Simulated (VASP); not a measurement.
BaSnO3 (cubic perovskite): the band gap from VASP (plane waves, PAW) at several levels of theory. Gaps are without spin-orbit coupling. Each level names its cell: its own relaxed one, PBE's, or the starting one. A gap is the smallest over the k-mesh and a band path; hybrids may have named points in place of the path, and GW has the mesh alone.

```csv
level,band gap (eV),error against measurement (eV)
LDA (own cell),1.00,-1.95
PBE (own cell),0.33,-2.62
PBEsol (own cell),0.69,-2.26
SCAN (own cell),1.39,-1.56
r2SCAN (own cell),1.43,-1.52
HSE06 (PBE cell),1.96,-0.99
```

Measured: 2.95 eV (as given by Hyung Joon Kim et al., Physical Review B (2012), arXiv:1207.0764).

The cell of the LDA (own cell) run:

```cif
data_BaO3Sn
_chemical_formula_sum 'Ba1 Sn1 O3'
_space_group_name_H-M_alt 'Pm-3m'
_space_group_IT_number 221
_space_group_name_Hall '-P 4 2 3'
_cell_length_a 4.09802
_cell_length_b 4.09802
_cell_length_c 4.09802
_cell_angle_alpha 90.000
_cell_angle_beta 90.000
_cell_angle_gamma 90.000
loop_
_atom_site_label
_atom_site_type_symbol
_atom_site_symmetry_multiplicity
_atom_site_Wyckoff_symbol
_atom_site_fract_x
_atom_site_fract_y
_atom_site_fract_z
_atom_site_occupancy
Ba1 Ba 1 a 0.00000 0.00000 0.00000 1
Sn1 Sn 1 b 0.50000 0.50000 0.50000 1
O1 O 3 c 0.00000 0.50000 0.50000 1
```

Only levels that ran to the end are used. Left out are those held back, those with too coarse a band path, GW runs whose mesh misses a band edge, hybrids' fits of cells that aren't cubic and levels without matching references; a question may draw on a part of the rest.

The compound is BaSnO3 in the cubic perovskite structure.
